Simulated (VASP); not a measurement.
# GaP, elastic tensor: which settings are enough?

GaP, F-43m (no. 216), 2 atoms in the cell. PBE, elastic tensor by finite differences; PAW potentials Ga_d, P (PBE set). VASP 6.6.1.

Wanted: bulk modulus within 1.5 %; shear modulus within 3 %; lowest eigenvalue of the elastic tensor within 5 %.

Geometry: relaxed with this functional.

POSCAR:
```
GaP
1.0
    0.0000000000      2.7529149897      2.7529149897
    2.7529149897      0.0000000000      2.7529149897
    2.7529149897      2.7529149897      0.0000000000
Ga P
1 1
Direct
    0.0000000000      0.0000000000      0.0000000000
    0.7500000000      0.7500000000      0.7500000000
```

The series start from Plane-wave cutoff (eV): 430; k mesh: 8x8x8; Precision mode: Accurate; Displacements: NFREE 2, POTIM 0.015. Each series keeps the choices made before it, and each single choice may use up half of a tolerance.

## Plane-wave cutoff (eV)

| Plane-wave cutoff (eV) | Bulk modulus (GPa) | Shear modulus (GPa) | Lowest eigenvalue of the elastic tensor (GPa) | Time (s) |
|---|---|---|---|---|
| 280 | 84.52 | 57.13 | 70.03 | 128 |
| 340 | 75.14 | 50.88 | 64.13 | 132 |
| 430 | 76.74 | 51.87 | 65.14 | 198 |
| 510 | 76.13 | 51.37 | 64.55 | 237 |
| 630 (reference) | 75.99 | 51.26 | 64.39 | 255 |

## k mesh

| k mesh | Bulk modulus (GPa) | Shear modulus (GPa) | Lowest eigenvalue of the elastic tensor (GPa) | Time (s) |
|---|---|---|---|---|
| 4x4x4 | 77.76 | 51.59 | 64.61 | 67 |
| 6x6x6 | 76.41 | 51.52 | 64.7 | 131 |
| 8x8x8 | 76.13 | 51.37 | 64.55 | 237 |
| 10x10x10 (reference) | 76.06 | 51.39 | 64.65 | 406 |

## Precision mode

| Precision mode | Bulk modulus (GPa) | Shear modulus (GPa) | Lowest eigenvalue of the elastic tensor (GPa) | Time (s) |
|---|---|---|---|---|
| Accurate | 76.41 | 51.52 | 64.7 | 131 |
| Normal | 76.37 | 51.51 | 64.66 | 81 |
| Single | 75.96 | 51.2 | 63.77 | 121 |

## Displacements

| Displacements | Bulk modulus (GPa) | Shear modulus (GPa) | Lowest eigenvalue of the elastic tensor (GPa) | Time (s) |
|---|---|---|---|---|
| NFREE 2, POTIM 0.015 | 76.37 | 51.51 | 64.66 | 81 |
| NFREE 4 | 75.36 | 51.36 | 64.55 | 151 |
| NFREE 1 | 75.43 | 52.09 | 64.65 | 43 |
| POTIM 0.005 | crashed | crashed | crashed | 25 |
| POTIM 0.03 | 76.81 | 51.41 | 64.6 | 84 |

VASP's message at the runs that stop: IBZKPT: not all point group operations associated with the symmetry operators of the crystalline lattice are members of the point group of the reciprocal lattice.

## Question

The rows run from the loosest to the tightest (no order: precision mode, displacements). For each series: choose the loosest value from which every tighter one stays within half of the tolerance; where there is no order, keep the first row unless others stay within half of the tolerance and take at least 30 % less time, and then take the fastest.

## Answer

- Plane-wave cutoff (eV): 510
- k mesh: 6x6x6
- Precision mode: Normal
- Displacements: NFREE 2, POTIM 0.015

## All choices together

| Input | Bulk modulus (GPa) | Shear modulus (GPa) | Lowest eigenvalue of the elastic tensor (GPa) | Time (s) |
|---|---|---|---|---|
| program defaults, k mesh 4x4x4 (naive) | 86.01 | 54.66 | 66.75 | 9.8 |
| chosen settings | 76.37 | 51.51 | 64.66 | 81 |
| reference settings throughout | 75.91 | 51.28 | 64.5 | 440 |

The tolerance is met.

## The input

INCAR:
```
PREC     = Normal         # precision mode
ENCUT    = 510            # plane-wave cutoff, eV
EDIFF    = 1E-7           # SCF threshold, eV
ISMEAR   = 0              # smearing method
SIGMA    = 0.02           # smearing width, eV
LREAL    = F              # projectors in reciprocal space
LASPH    = T              # aspherical terms in the spheres
ALGO     = Normal         # electronic algorithm
NELM     = 120            # most SCF steps
LWAVE    = F              # write WAVECAR
LCHARG   = F              # write CHGCAR
GGA      = PE             # functional
IBRION   = 6              # ionic algorithm
NFREE    = 2            
POTIM    = 0.015          # step
NSW      = 1              # ionic steps
ISIF     = 3              # what is computed and relaxed
KPAR     = 2             
```

KPOINTS:
```
Automatic mesh
0
Gamma
  6 6 6
  0 0 0
```

Commands:
```
cat potpaw_PBE.64/Ga_d/POTCAR potpaw_PBE.64/P/POTCAR > POTCAR
mpirun -np 2 vasp_std > vasp.out
```

Limits: the cell was relaxed beforehand at a higher cutoff and on a dense mesh; whether these settings would do for relaxing it wasn't tried.

The chosen input took VASP 6.6.1 81 s on 2 cores (AMD EPYC 7R43 (Zen 3)), a shared host.

## An input that fails: band parallelism (NCORE) with strains that lower the symmetry

VASP's message: VASP internal routines have requested a change of the k-point set. Unfortunately, this is only possible if NPAR=number of nodes. Please remove the tag NPAR from the INCAR file and restart the ….

Changes against the starting input:
```
- KPAR = 2
+ KPAR = 1
+ NCORE = 2
```
